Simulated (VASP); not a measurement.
The system is LiMg.

```
CELL_PARAMETERS angstrom
3.46935 0.10409 0.05533
0.10409 3.69160 -0.10659
0.11066 -0.21317 6.52296
ATOMIC_POSITIONS crystal
Li 0.99733 0.00114 0.99773
Li 0.01088 0.00948 0.49611
Mg 0.48209 0.49354 0.25321
Mg 0.50970 0.49583 0.75295
```

The cell comes from a database or a generator and needn't be the stable form of this composition.

The cell isn't the ideal one: all atoms moved at random, sigma 0.05 Å a component, cell strained at random, sigma 0.06.

- Program: VASP 6.6.1
- Task: relaxation of cell and atoms
- Functional: PBEsol
- Potentials or basis: VASP PAW PBE potentials, release 64 (Li_sv, Mg)
- Cutoff: 600 eV
- k mesh: 8 × 7 × 4
- Occupations: methfessel-paxton, width 0.2 eV
- Spin: no spin polarisation

At the start: pressure -0.9 GPa; volume 20.84 Å³/atom.

Problem. How do energy, volume and symmetry change on relaxing?

Solution. Over 11 steps the energy falls by 40.4 meV/atom and the volume is 19.80 Å³/atom (-5.0 %); space group P4/mmm (No. 123, to 0.05 Å).

Step by step:
| step | energy change (eV) | largest force (eV/Å) | pressure (GPa) | volume (Å³) |
| --- | --- | --- | --- | --- |
| 1 | 0.0000 | 0.1600 | -0.87 | 83.37 |
| 2 | -0.0537 | 0.1547 | -0.59 | 81.98 |
| 3 | -0.0913 | 0.1439 | -0.02 | 79.89 |
| 4 | -0.0936 | 0.1390 | 0.18 | 79.23 |
| 5 | -0.1176 | 0.0986 | 0.14 | 79.13 |
| 6 | -0.1523 | 0.0479 | 0.20 | 78.77 |
| 7 | -0.1533 | 0.0544 | 0.24 | 78.66 |
| 8 | -0.1604 | 0.0358 | 0.00 | 79.35 |
| 9 | -0.1607 | 0.0309 | -0.06 | 79.54 |
| 10 | -0.1613 | 0.0188 | 0.00 | 79.35 |
| 11 | -0.1615 | 0.0094 | 0.05 | 79.19 |

Final structure:
```
CELL_PARAMETERS angstrom
3.43822 0.00522 -0.00026
-0.00473 3.35164 0.00698
0.00557 -0.01568 6.87228
ATOMIC_POSITIONS crystal
Li 0.99972 0.99974 0.00005
Li 0.99999 0.99987 0.50010
Mg 0.49929 0.50016 0.24984
Mg 0.50101 0.50023 0.75001
```

Caveat: the cutoff is under 1.25 times the usual one of these potentials, so pressure, stress and relaxed cells hold a basis-set (Pulay) error; the PAW data sets were made with another functional, which shifts forces and pressure a little.

The PBEsol cell relaxation behind this (4 atoms in its input) took 5.2 min of wall time on one MPI rank of Intel Xeon Platinum 8559C (Emerald Rapids). Launch command: `mpirun -np 1 vasp_std > vasp.out`. The host was shared with other jobs.
